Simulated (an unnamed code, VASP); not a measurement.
**Si3Ru2 (Pbcn) in two plane-wave programs**

Aim: how closely do two programs agree when they are given the same cell, functional and k mesh? Of the first pair: The structure shown is the start of the unnamed-code relaxation below; VASP solves that cell, so the two are compared at the walk's first step.

Program: the unnamed code. Level of theory: plane waves, with VASP 6.6.1 beside it; PBEsol. Results are calculated unless marked as measured.

**1. The structure**

It takes space group Pbcn (No. 60, orthorhombic). Conventional cell: a = 11.091 Å, b = 8.951 Å, c = 5.543 Å, α = 90.00°, β = 90.00°, γ = 90.00°. Si has 4 Ru at 2.32 to 2.46 Å nearest. Si has 5 Ru at 2.35 to 2.74 Å and 3 Si at 2.62 to 2.77 Å nearest. Nearest to Si lie 5 Ru at 2.37 to 2.58 Å and 1 Si at 2.62 Å. Ru has 6 Si at 2.32 to 2.46 Å nearest. Nearest to Ru lie 8 Si at 2.37 to 2.74 Å. Nearest to Ru lie 7 Si at 2.35 to 2.52 Å. Farther neighbours are not listed.

**2. The unnamed code: relaxation, PBEsol**

The unnamed code runs on its PAW soft_1 files.

The two programs are compared at the cell with which this relaxation starts, whose forces are those of its first step.

Contents of input.yaml:

```yaml
crystal:
  lattice:
    - [11.0909616, 0.0, 0.0]
    - [0.0, 8.9512557, 0.0]
    - [0.0, 0.0, 5.5426961]
  atoms:
    - { symbol: Si, position: [0.36794568, 0.10379003, 0.60365644] }
    - { symbol: Si, position: [0.13205432, 0.39620997, 0.10365644] }
    - { symbol: Si, position: [0.63205432, 0.10379003, 0.89634356] }
    - { symbol: Si, position: [0.86794568, 0.39620997, 0.39634356] }
    - { symbol: Si, position: [0.63205432, 0.89620997, 0.39634356] }
    - { symbol: Si, position: [0.86794568, 0.60379003, 0.89634356] }
    - { symbol: Si, position: [0.36794568, 0.89620997, 0.10365644] }
    - { symbol: Si, position: [0.13205432, 0.60379003, 0.60365644] }
    - { symbol: Si, position: [0.17969743, 0.06282845, 0.91323221] }
    - { symbol: Si, position: [0.32030257, 0.43717155, 0.41323221] }
    - { symbol: Si, position: [0.82030257, 0.06282845, 0.58676779] }
    - { symbol: Si, position: [0.67969743, 0.43717155, 0.08676779] }
    - { symbol: Si, position: [0.82030257, 0.93717155, 0.08676779] }
    - { symbol: Si, position: [0.67969743, 0.56282845, 0.58676779] }
    - { symbol: Si, position: [0.17969743, 0.93717155, 0.41323221] }
    - { symbol: Si, position: [0.32030257, 0.56282845, 0.91323221] }
    - { symbol: Si, position: [0.42587919, 0.70558619, 0.55818244] }
    - { symbol: Si, position: [0.07412081, 0.79441381, 0.05818244] }
    - { symbol: Si, position: [0.57412081, 0.70558619, 0.94181756] }
    - { symbol: Si, position: [0.92587919, 0.79441381, 0.44181756] }
    - { symbol: Si, position: [0.57412081, 0.29441381, 0.44181756] }
    - { symbol: Si, position: [0.92587919, 0.20558619, 0.94181756] }
    - { symbol: Si, position: [0.42587919, 0.29441381, 0.05818244] }
    - { symbol: Si, position: [0.07412081, 0.20558619, 0.55818244] }
    - { symbol: Ru, position: [0.5, 0.9238152, 0.75] }
    - { symbol: Ru, position: [0.0, 0.5761848, 0.25] }
    - { symbol: Ru, position: [0.5, 0.0761848, 0.25] }
    - { symbol: Ru, position: [0.0, 0.4238152, 0.75] }
    - { symbol: Ru, position: [0.5, 0.46011445, 0.75] }
    - { symbol: Ru, position: [0.0, 0.03988555, 0.25] }
    - { symbol: Ru, position: [0.5, 0.53988555, 0.25] }
    - { symbol: Ru, position: [0.0, 0.96011445, 0.75] }
    - { symbol: Ru, position: [0.25441964, 0.31222967, 0.76305257] }
    - { symbol: Ru, position: [0.24558036, 0.18777033, 0.26305257] }
    - { symbol: Ru, position: [0.74558036, 0.31222967, 0.73694743] }
    - { symbol: Ru, position: [0.75441964, 0.18777033, 0.23694743] }
    - { symbol: Ru, position: [0.74558036, 0.68777033, 0.23694743] }
    - { symbol: Ru, position: [0.75441964, 0.81222967, 0.73694743] }
    - { symbol: Ru, position: [0.25441964, 0.68777033, 0.26305257] }
    - { symbol: Ru, position: [0.24558036, 0.81222967, 0.76305257] }
basis:
  ecutwfc: 420
  xc_grid: 2
hamiltonian:
  xc: pbesol
  pseudopotentials: { kind: paw, paw: { folder: soft_1 }, xc_functional: pbe }
kpoints:
  mp_grid: { grid: [3, 3, 5] }
scf:
  occupations: { method: fermi_dirac, width: 0.01 }
  max_iter: 150
output:
  forces: true
  stress: true
relax:
  f_tol: 0.01
  max_steps: 60
  cell: {}
checkpoint:
  write: "../pbesol.run"
  compress: false
  write_wavefunctions: false
  write_every: 100000
```

Run with:

```console
$ dft run input.yaml --threads 4 --pin off --max-ram 6594MiB --backend cpu --events-out ev --progress --plain --runs-dir out
```

Numbers of over 12 decimals in the logs are rounded to 6 here.

Log:

```text
Engine: dft, aarch64-unknown-linux-gnu
Pseudopotentials: kind: paw
Pseudopotential: Si, paw, valence charge 4, recommended cutoff 420 eV (normal), soft_1/Si.paw
Pseudopotential: Ru, paw, valence charge 16, recommended cutoff 420 eV (normal), soft_1/Ru.paw
Functional definition: PBEsol
  exchange = pbesol_x
  correlation = pbesol_c
Crystal: 40 atoms, lattice volume = 550.268 Å³
Basis set: ecut = 420 eV, 10779 PW (Γ), exchange–correlation on 150×120×80 points (8 copies of the dense FFT grid, shifted against one another)
Bands: 216, of which v1, the nominal top of the filled ones, is band 176 counted from 1 (175 counted from 0)
Symmetry: 8 space group operations
Space group: Pbcn (ITA 60), of the structure as read, at distance tolerance 8.2e-5 Å
k-points: 12 of 45
Non-local potential: Si, projectors of the file, l = 0: 2, l = 1: 2, l = 2: 1
Non-local potential: Ru, projectors of the file, l = 0: 3, l = 1: 2, l = 2: 2, l = 3: 1
PAW form: soft (Blöchl's): semilocal exchange-correlation on the pseudo side does not see the compensation charge
PAW frozen core: Si, regenerated for the run's functional, and the local potential with it (the file was generated under x = pbe(κ = 0.804, μ = 0.219515), c = pbe(β = 0.066725))
PAW frozen core: Ru, regenerated for the run's functional, and the local potential with it (the file was generated under x = pbe(κ = 0.804, μ = 0.219515), c = pbe(β = 0.066725))
PAW one-centre angular grid: Si, 110 points (default); XC on 64 Gauss nodes
PAW one-centre angular grid: Ru, 590 points (default); XC on 64 Gauss nodes
Initial density: superposition of atomic densities (chi_scale 0.1, normalization cell, long waves kept (reshape's long-wave potential 0.00 eV rms))
Initial wavefunctions: pseudopotential atomic-orbital guess
Functional: x = pbesol(κ = 0.804, μ = 0.123457), c = pbesol(β = 0.046)
SCF iter   1: F=—  HF=-108025.464411 eV  |F-HF|=—  |Δ(HF+E_count)|=         —  Δρ=1.12e-1  dr2=8.22e1  ethr=3.10e-3  ⟨swp⟩=6.1  Hψ=10333  notcnv=0  defer=21
preconditioner: auto → Resta (q_TF=auto, 2.533 Å⁻¹)  ε∞=11.6  [insulator: Δε(μ)=1.015 eV  Ē_g=7.275 eV  σ=0.010 eV  W_gap=1.00  n_scr=150 (ndim 8)  ℏωp=23.7 eV  f_vac=0.000  D(μ)=0.00/eV (n_scr^D=0)  ε∞_Penn≈11.6]
SCF iter   2: F=—  HF=-108010.602626 eV  |F-HF|=—  |Δ(HF+E_count)|=    1.49e1  Δρ=4.44e-2  dr2=1.07e1  ethr=3.10e-3  ⟨swp⟩=2.9  Hψ=5044  notcnv=0  defer=400
SCF iter   3: F=—  HF=-108008.338770 eV  |F-HF|=—  |Δ(HF+E_count)|=    2.26e0  Δρ=9.80e-3  dr2=3.77e-1  ethr=3.04e-3  ⟨swp⟩=2.1  Hψ=3380  notcnv=0  defer=400
SCF iter   4: F=—  HF=-108008.257817 eV  |F-HF|=—  |Δ(HF+E_count)|=   8.10e-2  Δρ=1.35e-3  dr2=1.08e-2  ethr=1.07e-4  ⟨swp⟩=2.8  Hψ=4303  notcnv=0  defer=406
SCF iter   5: F=—  HF=-108008.255805 eV  |F-HF|=—  |Δ(HF+E_count)|=   2.01e-3  Δρ=3.77e-4  dr2=9.36e-4  ethr=3.07e-6  ⟨swp⟩=2.7  Hψ=4189  notcnv=0  defer=406
SCF iter   6: F=—  HF=-108008.255636 eV  |F-HF|=—  |Δ(HF+E_count)|=   1.69e-4  Δρ=7.77e-5  dr2=4.59e-5  ethr=2.66e-7  ⟨swp⟩=2.0  Hψ=3331  notcnv=0  defer=406
SCF iter   7: F=—  HF=-108008.254741 eV  |F-HF|=—  |Δ(HF+E_count)|=   8.95e-4  Δρ=2.37e-5  dr2=3.36e-6  ethr=1.30e-8  ⟨swp⟩=2.0  Hψ=3400  notcnv=0  defer=406
SCF iter   8: F=-108008.254741 eV  HF=-108008.254741 eV  |F-HF|=1.33e-8  |Δ(HF+E_count)|=   6.05e-7  Δρ=2.64e-6  dr2=4.33e-8  ethr=2.84e-11  ⟨swp⟩=2.8  Hψ=8461  notcnv=0
SCF 1 converged in 8 iterations: F = -108008.254741 eV  dr2 = 4.33e-8
  greatest PAW one-centre occupation: 1.000 electrons in one spin orbital (limit 2), on the Ru atom at site 27 (counted from 0), in its partial waves of l = 0
relax step   1: F+E_penalty+E_count = -108008.25474079 eV  Δ(F+E_penalty+E_count) = +0.000e0 eV  max|allowed force component| = 1.298e-1 eV/Å  Δτ_max = 0.0000 Å  P = -2.347 GPa  Ω = 550.268 Å³  (8 SCF iters, dr2 threshold 1.00e-7 eV, accepted)
Crystal: 40 atoms, lattice volume = 542.134 Å³
Basis set: ecut = 420 eV, 10615 PW (Γ), exchange–correlation on 150×120×80 points (8 copies of the dense FFT grid, shifted against one another)
Initial density: handed on by an earlier stage of this run
Initial wavefunctions: those handed on with the density
iter 1 solved again at ethr=9.14e-6 eV; its pass at ethr=3.10e-3 eV (dr2=3.22e-2 eV) is discarded
SCF iter   1: F=—  HF=-108008.344758 eV  |F-HF|=—  |Δ(HF+E_count)|=         —  Δρ=2.76e-3  dr2=3.27e-2  ethr=9.14e-6  ⟨swp⟩=5.1  Hψ=11844  notcnv=0
preconditioner: auto → Resta (q_TF=auto, 2.539 Å⁻¹)  ε∞=12.2  [insulator: Δε(μ)=0.563 eV  Ē_g=7.147 eV  σ=0.010 eV  W_gap=1.00  n_scr=150 (ndim 8)  ℏωp=23.9 eV  f_vac=0.000  D(μ)=0.00/eV (n_scr^D=0)  ε∞_Penn≈12.2]
SCF iter   2: F=—  HF=-108008.338528 eV  |F-HF|=—  |Δ(HF+E_count)|=   6.23e-3  Δρ=1.49e-3  dr2=8.94e-3  ethr=9.14e-6  ⟨swp⟩=2.0  Hψ=3068  notcnv=0
[...]
iter 5 did not close the SCF: its close was put off for the readings that it lacked (scf_convergence_deferred on its scf_iter line)
SCF iter   5: F=-108008.345297 eV  HF=-108008.345297 eV  |F-HF|=2.91e-11  |Δ(HF+E_count)|=  2.91e-11  Δρ=4.20e-8  dr2=6.42e-12  ethr=1.00e-12  ⟨swp⟩=1.0  Hψ=2592  notcnv=0
iter 6 did not close the SCF: its close was put off for the readings that it lacked (scf_convergence_deferred on its scf_iter line)
[...]
SCF converged after 8 iterations
Free energy (F): -108008.345297 eV
Harris-Foulkes:  -108008.345297 eV  (|F-HF|=0.00e0)
Internal energy: -108008.345297 eV  (E = F + TS)
E sigma→0 (E₀):  -108008.345297 eV
Fermi energy:    16.011582 eV
--- Per-component energies (eV) ---
  E_band       = -1849.419382
  E_kinetic    = 8461.092991
  E_local      = -31422.608658  (includes V_loc(G=0)·N_el)
  E_nonlocal   = 7177.548211
  E_hartree    = 11620.348685
  E_xc         = -4103.600456
  E_vxc        = -4653.365129  (∫ρ·V_xc dr)
  E_paw        = -67000.124185  (= ΣΔE_a)
  E_vpaw       = -4652.795221  (= ΣTr[D̂ρ^β])
  E_aug_tail   = 0.011052  (compensation charges beyond the density's cutoff)
  E_ewald      = -32745.823143
  E_core_change = 4.810204  (= ΣΔE_core)
  E_smearing   = -0.000000  (= −TS)
  E_closure    = -0.000000  (closes the sum)
  Σ components = -108008.345297   (vs F -108008.345297, Δ=0.00e0)
--- Forces (eV/Å), atoms counted from 1 ---
  atom   1  Si    -0.00059093    -0.00023768     0.00021816
  atom   2  Si     0.00059093     0.00023768     0.00021816
  atom   3  Si     0.00059093    -0.00023768    -0.00021816
  atom   4  Si    -0.00059093     0.00023768    -0.00021816
  atom   5  Si     0.00059093     0.00023768    -0.00021816
  atom   6  Si    -0.00059093    -0.00023768    -0.00021816
  atom   7  Si    -0.00059093     0.00023768     0.00021816
  atom   8  Si     0.00059093    -0.00023768     0.00021816
  atom   9  Si     0.00079105     0.00007266     0.00043907
  atom  10  Si    -0.00079105    -0.00007266     0.00043907
  atom  11  Si    -0.00079105     0.00007266    -0.00043907
  atom  12  Si     0.00079105    -0.00007266    -0.00043907
  atom  13  Si    -0.00079105    -0.00007266    -0.00043907
  atom  14  Si     0.00079105     0.00007266    -0.00043907
  atom  15  Si     0.00079105    -0.00007266     0.00043907
  atom  16  Si    -0.00079105     0.00007266     0.00043907
  atom  17  Si     0.00054158    -0.00025750    -0.00036741
  atom  18  Si    -0.00054158     0.00025750    -0.00036741
  atom  19  Si    -0.00054158    -0.00025750     0.00036741
  atom  20  Si     0.00054158     0.00025750     0.00036741
  atom  21  Si    -0.00054158     0.00025750     0.00036741
  atom  22  Si     0.00054158    -0.00025750     0.00036741
  atom  23  Si     0.00054158     0.00025750    -0.00036741
  atom  24  Si    -0.00054158    -0.00025750    -0.00036741
[...]
atom  33  Ru     0.00003629    -0.00090461     0.00004946
  atom  34  Ru    -0.00003629     0.00090461     0.00004946
  atom  35  Ru    -0.00003629    -0.00090461    -0.00004946
  atom  36  Ru     0.00003629     0.00090461    -0.00004946
  atom  37  Ru    -0.00003629     0.00090461    -0.00004946
  atom  38  Ru     0.00003629    -0.00090461    -0.00004946
  atom  39  Ru     0.00003629     0.00090461     0.00004946
  atom  40  Ru    -0.00003629    -0.00090461     0.00004946
  max |Σ_I F_I| component: 2.28e-18 eV/Å
--- Stress (GPa, compression-positive) ---
       -0.011638       0.000000       0.000000
        0.000000       0.006319       0.000000
        0.000000       0.000000      -0.001810
  P = ⅓ Tr σ = -0.0024 GPa (-0.024 kbar)
--- Relaxed structure (6 steps of the walk, 6 accepted, 1 SCFs on fresh bases) ---
  F+E_penalty+E_count = -108008.34529708 eV   max|allowed force component| = 9.046e-4 eV/Å   (the final SCF, on the basis selected at the relaxed cell)
  cell:  # Å, volume = 543.6404 Å³
    - [11.024199, 0.0, 0.0]
    - [0.0, 8.937558, 0.0]
    - [0.0, 0.0, 5.517544]
  atoms:
    - { symbol: Si, position: [0.369800, 0.107316, 0.605894] }
    - { symbol: Si, position: [0.130200, 0.392684, 0.105894] }
    - { symbol: Si, position: [0.630200, 0.107316, 0.894106] }
    - { symbol: Si, position: [0.869800, 0.392684, 0.394106] }
    - { symbol: Si, position: [0.630200, 0.892684, 0.394106] }
    - { symbol: Si, position: [0.869800, 0.607316, 0.894106] }
    - { symbol: Si, position: [0.369800, 0.892684, 0.105894] }
    - { symbol: Si, position: [0.130200, 0.607316, 0.605894] }
    - { symbol: Si, position: [0.180237, 0.063005, 0.913456] }
    - { symbol: Si, position: [0.319763, 0.436995, 0.413456] }
    - { symbol: Si, position: [0.819763, 0.063005, 0.586544] }
    - { symbol: Si, position: [0.680237, 0.436995, 0.086544] }
    - { symbol: Si, position: [0.819763, 0.936995, 0.086544] }
    - { symbol: Si, position: [0.680237, 0.563005, 0.586544] }
    - { symbol: Si, position: [0.180237, 0.936995, 0.413456] }
    - { symbol: Si, position: [0.319763, 0.563005, 0.913456] }
    - { symbol: Si, position: [0.426517, 0.707320, 0.555860] }
    - { symbol: Si, position: [0.073483, 0.792680, 0.055860] }
    - { symbol: Si, position: [0.573483, 0.707320, 0.944140] }
    - { symbol: Si, position: [0.926517, 0.792680, 0.444140] }
    - { symbol: Si, position: [0.573483, 0.292680, 0.444140] }
    - { symbol: Si, position: [0.926517, 0.207320, 0.944140] }
    - { symbol: Si, position: [0.426517, 0.292680, 0.055860] }
    - { symbol: Si, position: [0.073483, 0.207320, 0.555860] }
    - { symbol: Ru, position: [0.5, 0.924955, 0.750000] }
    - { symbol: Ru, position: [0, 0.575045, 0.25] }
    - { symbol: Ru, position: [0.5, 0.075045, 0.25] }
    - { symbol: Ru, position: [0, 0.424955, 0.750000] }
    - { symbol: Ru, position: [0.5, 0.459169, 0.750000] }
    - { symbol: Ru, position: [0, 0.040831, 0.25] }
    - { symbol: Ru, position: [0.5, 0.540831, 0.25] }
    - { symbol: Ru, position: [0, 0.959169, 0.750000] }
    - { symbol: Ru, position: [0.253920, 0.312652, 0.764376] }
    - { symbol: Ru, position: [0.246080, 0.187348, 0.264376] }
    - { symbol: Ru, position: [0.746080, 0.312652, 0.735624] }
    - { symbol: Ru, position: [0.753920, 0.187348, 0.235624] }
    - { symbol: Ru, position: [0.746080, 0.687348, 0.235624] }
    - { symbol: Ru, position: [0.753920, 0.812652, 0.735624] }
    - { symbol: Ru, position: [0.253920, 0.687348, 0.264376] }
    - { symbol: Ru, position: [0.246080, 0.812652, 0.764376] }
```

It took 3.1 min on 4 threads of Arm Neoverse V2, shared host; peak memory 3.1 GiB.

**3. VASP: single point, PBEsol, start cell, pair 1**

The same cell, functional, mesh and smearing now go to VASP, with its own data sets.

Lines of VASP's logs that name or quote its potential files are left out.

Contents of INCAR:

```
SYSTEM = Si3Ru2
PREC = Accurate
ENCUT = 400
EDIFF = 1E-06
NELM = 120
ISMEAR = -1
SIGMA = 0.01
LREAL = Auto
ALGO = Normal
GGA = PS
NBANDS = 188
LASPH = .TRUE.
LORBIT = 11
LWAVE = .FALSE.
LCHARG = .FALSE.
ISIF = 2
GGA_COMPAT = .FALSE.
EFERMI = MIDGAP
KPAR = 4
```

Contents of POSCAR:

```
Si3Ru2
1.0
   11.0909620000      0.0000000000      0.0000000000
    0.0000000000      8.9512560000      0.0000000000
    0.0000000000      0.0000000000      5.5426960000
Si Ru
24 16
Direct
    0.3679456750      0.1037899598      0.6036564156
    0.1320543249      0.3962099286      0.1036564156
    0.6320543249      0.1037899598      0.8963435844
    0.8679456750      0.3962099286      0.3963435844
    0.6320543249      0.8962099286      0.3963435844
    0.8679456750      0.6037899598      0.8963435844
    0.3679456750      0.8962099286      0.1036564156
    0.1320543249      0.6037899598      0.6036564156
    0.1796974194      0.0628284176      0.9132322520
    0.3203025806      0.4371714707      0.4132322520
    0.8203025806      0.0628284176      0.5867677480
    0.6796974194      0.4371714707      0.0867677480
    0.8203025806      0.9371714707      0.0867677480
    0.6796974194      0.5628284176      0.5867677480
    0.1796974194      0.9371714707      0.4132322520
    0.3203025806      0.5628284176      0.9132322520
    0.4258791979      0.7055861490      0.5581824711
    0.0741208021      0.7944137393      0.0581824711
    0.5741208021      0.7055861490      0.9418175289
    0.9258791979      0.7944137393      0.4418175289
    0.5741208021      0.2944137393      0.4418175289
    0.9258791979      0.2055861490      0.9418175289
    0.4258791979      0.2944137393      0.0581824711
    0.0741208021      0.2055861490      0.5581824711
    0.5000000000      0.9238151328      0.7500000000
    1.0000000000      0.5761847555      0.2500000000
    0.5000000000      0.0761847555      0.2500000000
    1.0000000000      0.4238151328      0.7500000000
    0.5000000000      0.4601143684      0.7500000000
    1.0000000000      0.0398855200      0.2500000000
    0.5000000000      0.5398855200      0.2500000000
    1.0000000000      0.9601143684      0.7500000000
    0.2544196346      0.3122296189      0.7630525380
    0.2455803653      0.1877702694      0.2630525380
    0.7455803653      0.3122296189      0.7369474620
    0.7544196346      0.1877702694      0.2369474620
    0.7455803653      0.6877702694      0.2369474620
    0.7544196346      0.8122296189      0.7369474620
    0.2544196346      0.6877702694      0.2630525380
    0.2455803653      0.8122296189      0.7630525380
```

Contents of KPOINTS:

```
Automatic mesh
0
Gamma
3 3 5
0 0 0
```

PAW data sets: Si and Ru_pv (PBE family, release 64).

Run with:

```console
$ mpirun -np 4 vasp_std
```

Log:

```text
[banner, memory and clock lines left out]
running    4 mpi-ranks, on    1 nodes
[...]
|                                                                             |
|               ----> ADVICE to this user running VASP <----                  |
|                                                                             |
|     You enforced a specific xc type in the INCAR file but a different       |
|     [... a line on the potential file left out ...]
|     I HOPE YOU KNOW WHAT YOU ARE DOING!                                     |
|                                                                             |

 LDA part: xc-table for (Slater+PW92), standard interpolation
 POSCAR, INCAR and KPOINTS ok, starting setup
[...]
entering main loop
       N       E                     dE             d eps       ncg     rms          rms(c)
DAV:   1     0.270948912487E+04    0.27095E+04   -0.15170E+05  5312   0.137E+03
DAV:   2    -0.136871336134E+03   -0.28464E+04   -0.27242E+04  4952   0.413E+02
DAV:   3    -0.335639116578E+03   -0.19877E+03   -0.19406E+03  5552   0.942E+01
DAV:   4    -0.341268528015E+03   -0.56294E+01   -0.55994E+01  5288   0.151E+01
[...]
DAV:  16    -0.328309160218E+03    0.18181E-05   -0.22996E-06  3288   0.607E-03    0.490E-03
DAV:  17    -0.328309158708E+03    0.15094E-05   -0.10069E-06  2688   0.324E-03    0.999E-04
DAV:  18    -0.328309158680E+03    0.28595E-07   -0.20539E-07  2664   0.140E-03
   1 F= -.32830916E+03 E0= -.32830916E+03  d E =-.446943E-13
```

OUTCAR, selected parts (step 3):

```text
  Total       -9.4220203     -7.6370680     -9.4131265      0.0000000      0.0000000      0.0000000
  in kB      -27.4334461    -22.2363236    -27.4075504      0.0000000      0.0000000      0.0000000
  external PRESSURE =     -25.6924400 kB  Pullay stress =       0.0000000 kB

 POSITION                                       TOTAL-FORCE (eV/Angst)
 -----------------------------------------------------------------------------------
      4.08087      0.92905      3.34588         0.082690      0.067063      0.030157
      1.46461      3.54658      0.57454        -0.082690     -0.067063      0.030157
      7.01009      0.92905      4.96816        -0.082690      0.067063     -0.030157
      9.62635      3.54658      2.19681         0.082690     -0.067063     -0.030157
      7.01009      8.02220      2.19681        -0.082690     -0.067063     -0.030157
      9.62635      5.40468      4.96816         0.082690      0.067063     -0.030157
      4.08087      8.02220      0.57454         0.082690     -0.067063      0.030157
      1.46461      5.40468      3.34588        -0.082690      0.067063      0.030157
      1.99302      0.56239      5.06177         0.000481      0.051606      0.028477
      3.55246      3.91323      2.29042        -0.000481     -0.051606      0.028477
      9.09794      0.56239      3.25228        -0.000481      0.051606     -0.028477
      7.53850      3.91323      0.48093         0.000481     -0.051606     -0.028477
      9.09794      8.38886      0.48093        -0.000481     -0.051606     -0.028477
      7.53850      5.03802      3.25228         0.000481      0.051606     -0.028477
[...]
-----------------------------------------------------------------------------------
    total drift:                               -0.001809      0.004327     -0.000000

  FREE ENERGIE OF THE ION-ELECTRON SYSTEM (eV)
  ---------------------------------------------------
  free  energy   TOTEN  =      -328.3091586798 eV

  energy  without entropy=     -328.3091586798  energy(sigma->0) =     -328.30915868

[... 2 further parts left out ...]
[key lines of the parts left out:]
E-fermi :  11.2503
```

The run ends at a pressure of -2.57 GPa, with forces up to 0.18 eV/Å.

(Continued in part 2 of 2.)

[Lines on the potential files, build, host, timing and source positions are cut from VASP's logs without a mark.]

[Logs are printed without paths, hosts, clocks, repeated set-up lines and the standing remarks that a program may print on its own settings, such as how far it seeks lower states.]

[Hosts, paths, dates, database ids (printed as entryN), source tags and the programs' standing remarks are cut or masked in the printed files.]

[VASP runs that did not converge can be left out without a line of their own.]
